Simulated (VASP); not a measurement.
# Lu3TlC (Pm-3m) in VASP: further runs, part 2 of 2

VASP 6.6.1. Earlier steps stand in the parts before.

**4. Single point, PBEsol**

This run uses another cell than the first one, of 22.52 Å³/atom.

INCAR reads:

```
SYSTEM = Lu3TlC
PREC = Accurate
ENCUT = 600
EDIFF = 1E-6
ISMEAR = -1
SIGMA = 0.05
LREAL = .False.
LASPH = .True.
NELM = 120
ALGO = Normal
ISIF = 2
LWAVE = .False.
LCHARG = .False.
GGA = PS
NBANDS = 54
GGA_COMPAT = .False.
```

KPOINTS reads:

```
regular mesh
0
Gamma
  5 5 5
  0 0 0
```

POSCAR reads:

```
Lu3TlC
1.0
    4.8289908866      0.0000000000      0.0000000000
    0.0000000000      4.8289908866      0.0000000000
    0.0000000000      0.0000000000      4.8289908866
Lu Tl C
3 1 1
Direct
    0.5000000000      0.0000000000      0.5000000000
    0.0000000000      0.5000000000      0.5000000000
    0.5000000000      0.5000000000      0.0000000000
    0.0000000000      0.0000000000      0.0000000000
    0.5000000000      0.5000000000      0.5000000000
```

Potentials or basis: VASP PAW PBE potentials, release 64 (Lu, Tl_d, C).

Started as:

```console
> cat potpaw_PBE.64/Lu/POTCAR potpaw_PBE.64/Tl_d/POTCAR potpaw_PBE.64/C/POTCAR > POTCAR
> mpirun -np 1 vasp_std > vasp.out
```

OUTCAR:

```text
SYSTEM = Lu3TlC
   PREC = Accurate
   ENCUT = 600
   EDIFF = 1E-6
   ISMEAR = -1
   LREAL = .False.
   LASPH = .True.
   NELM = 120
   ISIF = 2
   GGA = PS

 ion  position               nearest neighbor table
   1  0.500  0.000  0.500-   5 2.41   5 2.41   4 3.41   2 3.41   3 3.41   4 3.41   2 3.41   3 3.41
                             3 3.41   3 3.41   2 3.41   4 3.41   4 3.41   2 3.41
   2  0.000  0.500  0.500-   5 2.41   5 2.41   4 3.41   1 3.41   3 3.41   4 3.41   1 3.41   4 3.41
                             4 3.41   1 3.41   3 3.41   3 3.41   3 3.41   1 3.41
   3  0.500  0.500  0.000-   5 2.41   5 2.41   4 3.41   1 3.41   1 3.41   2 3.41   2 3.41   1 3.41
                             4 3.41   1 3.41   2 3.41   4 3.41   2 3.41   4 3.41
   4  0.000  0.000  0.000-   1 3.41   2 3.41   3 3.41   1 3.41   2 3.41   2 3.41   3 3.41   2 3.41
                             1 3.41   3 3.41   1 3.41   3 3.41
   5  0.500  0.500  0.500-   1 2.41   2 2.41   3 2.41   3 2.41   1 2.41   2 2.41

  LATTYP: Found a simple cubic cell.
 ALAT       =     4.8289908866

  Lattice vectors:

 A1 = (   4.8289908866,   0.0000000000,   0.0000000000)
 A2 = (   0.0000000000,   4.8289908866,   0.0000000000)
 A3 = (   0.0000000000,   0.0000000000,   4.8289908866)

Analysis of symmetry for initial positions (statically):
=====================================================================
 Subroutine PRICEL returns:
 Original cell was already a primitive cell.

 Routine SETGRP: Setting up the symmetry group for a
 simple cubic supercell.

 Subroutine GETGRP returns: Found 48 space group operations
 (whereof 48 operations were pure point group operations)
 out of a pool of 48 trial point group operations.

The static configuration has the point symmetry O_h .

Analysis of symmetry for dynamics (positions and initial velocities):
=====================================================================
 Subroutine PRICEL returns:
 Original cell was already a primitive cell.

 Routine SETGRP: Setting up the symmetry group for a
 simple cubic supercell.

 Subroutine GETGRP returns: Found 48 space group operations
 (whereof 48 operations were pure point group operations)
 out of a pool of 48 trial point group operations.

The dynamic configuration has the point symmetry O_h .

 Subroutine INISYM returns: Found 48 space group operations
 (whereof 48 operations are pure point group operations),
 and found     1 'primitive' translations

----------------------------------------------------------------------------------------

                                     Primitive cell

  volume of cell :     112.6080

  direct lattice vectors                    reciprocal lattice vectors
     4.828990887  0.000000000  0.000000000     0.207082602  0.000000000  0.000000000
     0.000000000  4.828990887  0.000000000     0.000000000  0.207082602  0.000000000
     0.000000000  0.000000000  4.828990887     0.000000000  0.000000000  0.207082602

  length of vectors
     4.828990887  4.828990887  4.828990887     0.207082602  0.207082602  0.207082602

  position of ions in fractional coordinates (direct lattice)
     0.500000000  0.000000000  0.500000000
     0.000000000  0.500000000  0.500000000
     0.500000000  0.500000000  0.000000000
     0.000000000  0.000000000  0.000000000
     0.500000000  0.500000000  0.500000000

  ion indices of the primitive-cell ions
   primitive index   ion index
[... 25 lines left out ...]
     0.000000000  0.000000000  0.000000000

 Subroutine IBZKPT returns following result:
 ===========================================

 Found     10 irreducible k-points:

 Following reciprocal coordinates:
            Coordinates               Weight
  0.000000  0.000000  0.000000      1.000000
  0.200000  0.000000  0.000000      6.000000
  0.400000  0.000000  0.000000      6.000000
  0.200000  0.200000  0.000000     12.000000
  0.400000  0.200000  0.000000     24.000000
  0.400000  0.400000  0.000000     12.000000
  0.200000  0.200000  0.200000      8.000000
  0.400000  0.200000  0.200000     24.000000
  0.400000  0.400000  0.200000     24.000000
  0.400000  0.400000  0.400000      8.000000
   k-points           NKPTS =     10   k-points in BZ     NKDIM =     10   number of bands    NBANDS=     54
   number of dos      NEDOS =    301   number of ions     NIONS =      5
   total plane-waves  NPLWV =  64000
   dimension x,y,z NGX =    40 NGY =   40 NGZ =   40
   dimension x,y,z NGXF=    80 NGYF=   80 NGZF=   80
   ions per type =               3   1   1
   NGX,Y,Z   is equivalent  to a cutoff of  13.77, 13.77, 13.77 a.u.
   NGXF,Y,Z  is equivalent  to a cutoff of  27.54, 27.54, 27.54 a.u.
 SYSTEM =  Lu3TlC
   PREC   = accura    normal or accurate (medium, high low for compatibility)
   ISTART =      0    job   : 0-new  1-cont  2-samecut
   ICHARG =      2    charge: 1-file 2-atom 10-const
   ISPIN  =      1    spin polarized calculation?
   LNONCOLLINEAR =      F non collinear calculations
   LSORBIT =      F    spin-orbit coupling
   LASPH  =      T    aspherical Exc in radial PAW
   ENCUT  =  600.0 eV  44.10 Ry    6.64 a.u.   9.64  9.64  9.64*2*pi/ulx,y,z
   NELM   =    120;   NELMIN=  2; NELMDL= -5     # of ELM steps
   EDIFF  = 0.1E-05   stopping-criterion for ELM
   LREAL  =      F    real-space projection
[... 7 lines left out ...]
   TEBEG  =    0.0;   TEEND  =   0.0 temperature during run
   PSTRESS=    0.0 pullay stress
   NELECT =      92.0000    total number of electrons
   NUPDOWN=      -1.0000    fix difference up-down
   EMIN   =  10.00;   EMAX   =-10.00  energy-range for DOS
   EFERMI =   0.00;   METHOD = LEGACY
   ISMEAR =    -1;   SIGMA  =   0.05  broadening in eV -4-tet -1-fermi 0-gaus
   EFERMI_NEDOS =   21; number of points for ismear=-14 and -15
   IALGO  =     38    algorithm
   IMIX   =      4    mixing-type and parameters
     AMIX     =   0.40;   BMIX     =  1.00
     AMIX_MAG =   1.60;   BMIX_MAG =  1.00
  volume/ion in A,a.u.               =      22.52       151.98
  Fermi-wavevector in a.u.,A,eV,Ry     =   1.530433  2.892099 31.867918  2.342226
  Thomas-Fermi vector in A             =   2.637917
   LORBIT       =      0    0 simple, 1 ext, 2 COOP (PROOUT), +10 PAW based schemes
   GGA     = PS    functional components
   LHFCALC =     F    Hartree Fock is set to
   AEXX    =    0.0000 exact exchange contribution
   IVDW    =     0    specifies the selected vdW correction
   LEPSILON=     F    determine dielectric tensor
   LRPA    =     F    only Hartree local field effects (RPA)
 non-spin polarized calculation
  energy-cutoff  :      600.00
  volume of cell :      112.61
 maximum number of plane-waves:      3791
 NGX is ok and might be reduce to    40
   NGX = 19   NGY = 19   NGZ = 19

 number of electron      92.0000064 magnetization

 Free energy of the ion-electron system (eV)
  ---------------------------------------------------
  ext. energy  EPLUGINS =         0.00000000
  ---------------------------------------------------
  free energy    TOTEN  =       -29.73750556 eV

  energy without entropy =      -29.72822161  energy(sigma->0) =      -29.73286358

 E-fermi :   3.4761     XC(G=0): -11.1923

 val. band max:        3.4313732430   @ k =   0.2000   0.0000   0.0000
 cond. band min:       3.6844907974   @ k =   0.0000   0.0000   0.0000
 fundamental gap:      0.2531175544
 Fermi energy:         3.4760580618

 k-point     1 :       0.0000    0.0000    0.0000
  band No.  band energies     occupation
      1     -52.3770      2.00000
      2     -52.3413      2.00000
      3     -52.3413      2.00000
      4     -23.2501      2.00000
      5     -23.2501      2.00000
      6     -23.2501      2.00000
[... 559 lines left out ...]
     53       7.6378      0.00000
     54       8.0473      0.00000

------------------------ aborting loop because EDIFF is reached ----------------------------------------

  FORCE on cell =-STRESS in cart. coord.  units (eV):
  Direction    XX          YY          ZZ          XY          YZ          ZX
  --------------------------------------------------------------------------------------
  -------------------------------------------------------------------------------------
  Total       -3.8791351     -3.8791351     -3.8791351      0.0000000     -0.0000000     -0.0000000
  in kB      -55.1920255    -55.1920255    -55.1920255      0.0000000     -0.0000000     -0.0000000
  external PRESSURE =     -55.1920255 kB  Pullay stress =       0.0000000 kB

 VOLUME and BASIS-vectors are now :
 -----------------------------------------------------------------------------
  energy-cutoff  :      600.00
  volume of cell :      112.61
      direct lattice vectors                 reciprocal lattice vectors
     4.828990887  0.000000000  0.000000000     0.207082602  0.000000000  0.000000000
     0.000000000  4.828990887  0.000000000     0.000000000  0.207082602  0.000000000
     0.000000000  0.000000000  4.828990887     0.000000000  0.000000000  0.207082602

 POSITION                                       TOTAL-FORCE (eV/Angst)
 -----------------------------------------------------------------------------------
      2.41450      0.00000      2.41450         0.000000      0.000000      0.000000
      0.00000      2.41450      2.41450         0.000000      0.000000      0.000000
      2.41450      2.41450      0.00000         0.000000      0.000000      0.000000
      0.00000      0.00000      0.00000         0.000000      0.000000      0.000000
      2.41450      2.41450      2.41450         0.000000      0.000000      0.000000
 -----------------------------------------------------------------------------------
    total drift:                               -0.000000     -0.000000     -0.000000

  FREE ENERGIE OF THE ION-ELECTRON SYSTEM (eV)
  ---------------------------------------------------
  free  energy   TOTEN  =       -29.7375055553 eV

  energy  without entropy=      -29.7282216112  energy(sigma->0) =      -29.73286358
```

Wall time 70 s (1 thread of Intel Xeon Platinum 8375C at 2.90GHz (Ice Lake), shared host); peak memory 0.28 GiB.

What came out:

| Property | Result |
| --- | --- |
| Free energy | -29.7375 eV |
| Pressure | -5.5 GPa |
| Band gap on the k mesh | zero (bands 46 and 47 overlap by 0.25 eV) |

Caveat: the cell stands under tension; the PAW data sets were made with another functional, which shifts forces and pressure a little; spin-orbit coupling is left out, which moves the levels of the heavy elements.

**5. Single point, PBEsol**

This run uses another cell than the first one, of 23.09 Å³/atom.

INCAR reads:

```
SYSTEM = Lu3TlC
PREC = Accurate ; ENCUT = 600
EDIFF = 1E-6 ; ISMEAR = -1
SIGMA = 0.05 ; LREAL = .FALSE.
LASPH = .TRUE. ; NELM = 120
ALGO = Normal ; ISIF = 2
LWAVE = .FALSE. ; LCHARG = .FALSE.
GGA = PS ; NBANDS = 54
GGA_COMPAT = .FALSE.
```

KPOINTS reads:

```
Automatic mesh
0
G
  5 5 5
  0 0 0
```

Edit POSCAR of step 4 so:

```diff
@@ -2,5 +2,5 @@
 1.0
-    4.8289908866      0.0000000000      0.0000000000
-    0.0000000000      4.8289908866      0.0000000000
-    0.0000000000      0.0000000000      4.8289908866
+    4.8694027310      0.0000000000      0.0000000000
+    0.0000000000      4.8694027310      0.0000000000
+    0.0000000000      0.0000000000      4.8694027310
 Lu Tl C
```

Potentials or basis: VASP PAW PBE potentials, release 64 (Lu, Tl_d, C).

Started as:

```console
> cat potpaw_PBE.64/Lu/POTCAR potpaw_PBE.64/Tl_d/POTCAR potpaw_PBE.64/C/POTCAR > POTCAR
> mpirun -np 1 vasp_std > vasp.out
```

OUTCAR:

```text
SYSTEM = Lu3TlC
   PREC = Accurate
   ENCUT = 600
   EDIFF = 1E-6
   ISMEAR = -1
   LREAL = .FALSE.
   LASPH = .TRUE.
   NELM = 120
   ISIF = 2
   GGA = PS

 ion  position               nearest neighbor table
   1  0.500  0.000  0.500-   5 2.43   5 2.43   4 3.44   2 3.44   3 3.44   4 3.44   2 3.44   3 3.44
                             3 3.44   3 3.44   2 3.44   4 3.44   4 3.44   2 3.44
   2  0.000  0.500  0.500-   5 2.43   5 2.43   4 3.44   1 3.44   3 3.44   4 3.44   1 3.44   4 3.44
                             4 3.44   1 3.44   3 3.44   3 3.44   3 3.44   1 3.44
   3  0.500  0.500  0.000-   5 2.43   5 2.43   4 3.44   1 3.44   1 3.44   2 3.44   2 3.44   1 3.44
[... 761 lines left out ...]
  -------------------------------------------------------------------------------------
  Total       -5.1208267     -5.1208267     -5.1208267     -0.0000000      0.0000000     -0.0000000
  in kB      -71.0597332    -71.0597332    -71.0597332     -0.0000000      0.0000000     -0.0000000
  external PRESSURE =     -71.0597332 kB  Pullay stress =       0.0000000 kB

 VOLUME and BASIS-vectors are now :
 -----------------------------------------------------------------------------
  energy-cutoff  :      600.00
  volume of cell :      115.46
      direct lattice vectors                 reciprocal lattice vectors
     4.869402731  0.000000000  0.000000000     0.205363995  0.000000000  0.000000000
     0.000000000  4.869402731  0.000000000     0.000000000  0.205363995  0.000000000
     0.000000000  0.000000000  4.869402731     0.000000000  0.000000000  0.205363995

 POSITION                                       TOTAL-FORCE (eV/Angst)
 -----------------------------------------------------------------------------------
      2.43470      0.00000      2.43470         0.000000      0.000000      0.000000
      0.00000      2.43470      2.43470         0.000000      0.000000      0.000000
      2.43470      2.43470      0.00000         0.000000      0.000000      0.000000
      0.00000      0.00000      0.00000         0.000000      0.000000      0.000000
      2.43470      2.43470      2.43470         0.000000      0.000000      0.000000
 -----------------------------------------------------------------------------------
    total drift:                               -0.000000     -0.000000     -0.000000

  FREE ENERGIE OF THE ION-ELECTRON SYSTEM (eV)
  ---------------------------------------------------
  free  energy   TOTEN  =       -29.6239048580 eV

  energy  without entropy=      -29.6146979709  energy(sigma->0) =      -29.61930141
```

Wall time 68 s (1 thread of Intel Xeon Platinum 8375C at 2.90GHz (Ice Lake), shared host); peak memory 0.29 GiB.

What came out:

```
Free energy            : -29.6239 eV
Pressure               : -7.1 GPa
Band gap on the k mesh : zero (bands 46 and 47 overlap by 0.26 eV)
```

Levels at points of the mesh, in eV from the Fermi level:
```
           k point  band 42  band 43  band 44  band 45  band 46  band 47  band 48  band 49  band 50  band 51
(0.00, 0.00, 0.00)    -0.77    -0.77    -0.42    -0.42     0.22     0.22     0.22     2.07     2.07     2.07
```

Caveat: the cell stands under tension; the PAW data sets were made with another functional, which shifts forces and pressure a little; spin-orbit coupling is left out, which moves the levels of the heavy elements.

**6. Summary**

```csv
cell,gap on the mesh (eV),pressure (GPa)
"a = 4.746 Å, 5 atoms",none,-1.5
"a = 4.788 Å, 5 atoms",none,-3.6
"a = 4.829 Å, 5 atoms",none,-5.5
"a = 4.869 Å, 5 atoms",none,-7.1
```

Alike in all rows: task single point; level PBEsol; potentials or basis VASP PAW PBE potentials, release 64 (Lu, Tl_d, C); no spin polarisation; k mesh 5 × 5 × 5; cutoff (eV) 600; smearing fermi-dirac 0.05 eV.

Caveats: the PAW data sets were made with another functional, which shifts forces and pressure a little; spin-orbit coupling is left out, which moves the levels of the heavy elements; the cell stands under tension (at least some runs).

Total energies depend on the potentials used, so only differences within one code and one set of settings carry meaning.
